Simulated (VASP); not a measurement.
# WS2: W into a neighbouring W vacancy, part 2 of 2

Wanted: the minimum-energy path in WS2 for this move: W into a neighbouring W vacancy. The start is a cell from a database of measured crystal structures.

VASP 6.6.1; PBE, no spin polarisation; plane waves and PAW (W, S).

So far. Step 3 (Relax the start): The run ended after 15 ionic steps, 0.437 eV below its first step, once the forces on the free atoms met EDIFFG = -0.05. Step 4 (Relax the end): The run ended after 29 ionic steps, 0.690 eV below its first step, once the forces on the free atoms met EDIFFG = -0.05.

The database entry behind the starting cell differs from later determinations by our own check (an axis about 1.4 % long against later determinations), so it need not match the best structure at ambient conditions.

## 5. Nudged elastic band

Images on a straight line between the ends relax across the path, while springs keep them spaced along it.

The input, INCAR:

```
SYSTEM = W7S16
PREC = Normal
ENCUT = 280
EDIFF = 1E-05
NELM = 120
ISMEAR = 0
SIGMA = 0.05
LREAL = Auto
ALGO = Fast
GGA = PE
NBANDS = 92
LASPH = .TRUE.
LWAVE = .FALSE.
LCHARG = .FALSE.
IMAGES = 3
SPRING = -5
IBRION = 3
POTIM = 0.15
NSW = 60
EDIFFG = -0.05
ISYM = 0
ISIF = 0
SMASS = 1
```

The input, POSCAR:

```
W7S16
1.0
    6.3653694016      0.0000000000      0.0000000000
   -3.1826847008      5.5125716062      0.0000000000
    0.0000000000      0.0000000000     13.8121853478
W S
7 16
Direct
    0.3208617384      0.6603682687      0.7496655862
    0.8394684530      0.1788174947      0.7500448442
    0.8393782016      0.6602576849      0.7493346867
    0.1662124588      0.3329059525      0.2501236670
    0.1662704055      0.8329932142      0.2501489634
    0.6661005205      0.3329357902      0.2501400653
    0.6662524295      0.8330629550      0.2500923823
    0.3329588996      0.1662661573      0.3635572464
    0.3328320878      0.6662469840      0.3634480316
    0.8328133693      0.1663197432      0.3634202603
    0.8328345974      0.6663796514      0.3634029519
    0.1776785357      0.3456518193      0.8616375976
    0.1490773920      0.8224397675      0.8639357937
    0.6708988596      0.3222823900      0.8623301227
    0.6663434511      0.8322050700      0.8601576019
    0.3327587792      0.1661532566      0.1366498728
    0.3328205987      0.6662503747      0.1366588872
    0.8331091401      0.1666230772      0.1366219995
    0.8327891706      0.6662250560      0.1366307534
    0.1494151157      0.3264109956      0.6356106069
    0.1781033071      0.8325426900      0.6380233349
    0.6711828981      0.3483506643      0.6369445994
    0.6665492219      0.8338769227      0.6391878019
```

The input, KPOINTS:

```
Automatic mesh
0
Gamma
2 2 1
0 0 0
```

The input, 00/POSCAR:

```
W7S16
1.0
    6.3653694016      0.0000000000      0.0000000000
   -3.1826847008      5.5125716062      0.0000000000
    0.0000000000      0.0000000000     13.8121853478
W S
7 16
Direct
    0.3208617384      0.6603682687      0.7496655862
    0.8394684530      0.1788174947      0.7500448442
    0.8393782016      0.6602576849      0.7493346867
    0.1662124588      0.3329059525      0.2501236670
    0.1662704055      0.8329932142      0.2501489634
    0.6661005205      0.3329357902      0.2501400653
    0.6662524295      0.8330629550      0.2500923823
    0.3329588996      0.1662661573      0.3635572464
    0.3328320878      0.6662469840      0.3634480316
    0.8328133693      0.1663197432      0.3634202603
    0.8328345974      0.6663796514      0.3634029519
    0.1776785357      0.3456518193      0.8616375976
    0.1490773920      0.8224397675      0.8639357937
    0.6708988596      0.3222823900      0.8623301227
    0.6663434511      0.8322050700      0.8601576019
    0.3327587792      0.1661532566      0.1366498728
    0.3328205987      0.6662503747      0.1366588872
    0.8331091401      0.1666230772      0.1366219995
    0.8327891706      0.6662250560      0.1366307534
    0.1494151157      0.3264109956      0.6356106069
    0.1781033071      0.8325426900      0.6380233349
    0.6711828981      0.3483506643      0.6369445994
    0.6665492219      0.8338769227      0.6391878019
```

The input, 01/POSCAR:

```
W7S16
1.0
    6.3653694016      0.0000000000      0.0000000000
   -3.1826847008      5.5125716062      0.0000000000
    0.0000000000      0.0000000000     13.8121853478
W S
7 16
Direct
    0.3213771461      0.7850416461      0.7499269332
    0.8387580316      0.1738271504      0.7494699679
    0.8398686196      0.6663012771      0.7493358179
    0.1666084343      0.3329563108      0.2499682131
    0.1666315056      0.8330933742      0.2499760639
    0.6664876964      0.3330334376      0.2499470412
    0.6666213724      0.8331136392      0.2499343710
    0.3333859168      0.1663750986      0.3633603546
    0.3332243780      0.6663438762      0.3633159934
    0.8331844735      0.1663834970      0.3632753730
    0.8332253659      0.6664358622      0.3632629928
    0.1775145751      0.3409779352      0.8613669120
    0.1600080332      0.8214444528      0.8601340986
    0.6711781677      0.3256635715      0.8616770137
    0.6807202258      0.8392154921      0.8636500586
    0.3331264707      0.1662563237      0.1364865418
    0.3331742292      0.6663168736      0.1364840076
    0.8334535993      0.1666005620      0.1364637351
    0.8332208400      0.6663926460      0.1364781360
    0.1489458664      0.3247473762      0.6357298613
    0.1673640028      0.8385174333      0.6348647048
    0.6695024099      0.3451654516      0.6374011155
    0.6551727118      0.8292723326      0.6421567842
```

The input, 02/POSCAR:

```
W7S16
1.0
    6.3653694016      0.0000000000      0.0000000000
   -3.1826847008      5.5125716062      0.0000000000
    0.0000000000      0.0000000000     13.8121853478
W S
7 16
Direct
    0.3218925538      0.9097150234      0.7501882801
    0.8380476102      0.1688368060      0.7488950916
    0.8403590377      0.6723448692      0.7493369490
    0.1670044098      0.3330066692      0.2498127592
    0.1669926058      0.8331935341      0.2498031644
    0.6668748722      0.3331310850      0.2497540171
    0.6669903152      0.8331643234      0.2497763596
    0.3338129340      0.1664840398      0.3631634628
    0.3336166682      0.6664407683      0.3631839551
    0.8335555778      0.1664472508      0.3631304858
    0.8336161343      0.6664920731      0.3631230337
    0.1773506145      0.3363040512      0.8610962264
    0.1709386743      0.8204491380      0.8563324036
    0.6714574758      0.3290447531      0.8610239046
    0.6950970004      0.8462259142      0.8671425152
    0.3334941622      0.1663593908      0.1363232108
    0.3335278597      0.6663833726      0.1363091281
    0.8337980585      0.1665780467      0.1363054707
    0.8336525094      0.6665602359      0.1363255185
    0.1484766170      0.3230837567      0.6358491156
    0.1566246986      0.8444921765      0.6317060747
    0.6678219216      0.3419802388      0.6378576316
    0.6437962017      0.8246677424      0.6451257665
```

The input, 03/POSCAR:

```
W7S16
1.0
    6.3653694016      0.0000000000      0.0000000000
   -3.1826847008      5.5125716062      0.0000000000
    0.0000000000      0.0000000000     13.8121853478
W S
7 16
Direct
    0.3224079616      1.0343884008      0.7504496270
    0.8373371889      0.1638464617      0.7483202153
    0.8408494557      0.6783884614      0.7493380802
    0.1674003852      0.3330570275      0.2496573053
    0.1673537059      0.8332936940      0.2496302650
    0.6672620481      0.3332287324      0.2495609930
    0.6673592580      0.8332150075      0.2496183482
    0.3342399511      0.1665929811      0.3629665710
    0.3340089583      0.6665376605      0.3630519169
    0.8339266820      0.1665110045      0.3629855985
    0.8340069028      0.6665482840      0.3629830746
    0.1771866539      0.3316301671      0.8608255407
    0.1818693155      0.8194538232      0.8525307086
    0.6717367838      0.3324259346      0.8603707956
    0.7094737750      0.8532363363      0.8706349718
    0.3338618536      0.1664624580      0.1361598799
    0.3338814902      0.6664498715      0.1361342486
    0.8341425177      0.1665555314      0.1361472063
    0.8340841789      0.6667278258      0.1361729011
    0.1480073677      0.3214201372      0.6359683700
    0.1458853944      0.8504669198      0.6285474446
    0.6661414334      0.3387950260      0.6383141476
    0.6324196915      0.8200631522      0.6480947487
```

The input, 04/POSCAR:

```
W7S16
1.0
    6.3653694016      0.0000000000      0.0000000000
   -3.1826847008      5.5125716062      0.0000000000
    0.0000000000      0.0000000000     13.8121853478
W S
7 16
Direct
    0.3229233693      1.1590617782      0.7507109740
    0.8366267675      0.1588561174      0.7477453390
    0.8413398738      0.6844320535      0.7493392114
    0.1677963607      0.3331073858      0.2495018514
    0.1677148061      0.8333938540      0.2494573655
    0.6676492240      0.3333263798      0.2493679689
    0.6677282009      0.8332656917      0.2494603369
    0.3346669683      0.1667019224      0.3627696792
    0.3344012485      0.6666345526      0.3629198786
    0.8342977862      0.1665747583      0.3628407112
    0.8343976713      0.6666044948      0.3628431155
    0.1770226933      0.3269562830      0.8605548551
    0.1927999567      0.8184585085      0.8487290135
    0.6720160919      0.3358071161      0.8597176866
    0.7238505497      0.8602467584      0.8741274285
    0.3342295451      0.1665655251      0.1359965489
    0.3342351207      0.6665163704      0.1359593690
    0.8344869769      0.1665330162      0.1359889419
    0.8345158483      0.6668954158      0.1360202836
    0.1475381184      0.3197565178      0.6360876244
    0.1351460901      0.8564416630      0.6253888145
    0.6644609452      0.3356098133      0.6387706637
    0.6210431814      0.8154585621      0.6510637310
```

PAW data sets: W and S (PBE family, release 64).

Launch:

```console
$ mpirun -np 3 vasp_std
```

The job ended after 52 min (3 MPI ranks of Intel Xeon Platinum 8175M at 2.50GHz (Skylake/Cascade Lake), shared host; peak memory 0.72 GiB).

The band used up its steps before its forces met the threshold, so no barrier is taken from it.

## 6. Summary of results

| Property | Result |
| --- | --- |
| result | none |

What this shows: The session ends without its result: «nudged elastic band» used up its steps.

[Lines on the potential files, build, host, timing and source positions are cut from VASP's logs without a mark.]

[Logs are printed without paths, hosts, clocks, repeated set-up lines and the standing remarks that a program may print on its own settings, such as how far it seeks lower states.]

[Hosts, paths, dates, database ids (printed as entryN), source tags and the programs' standing remarks are cut or masked in the printed files.]

[Runs that stopped without an error message from VASP are left out.]
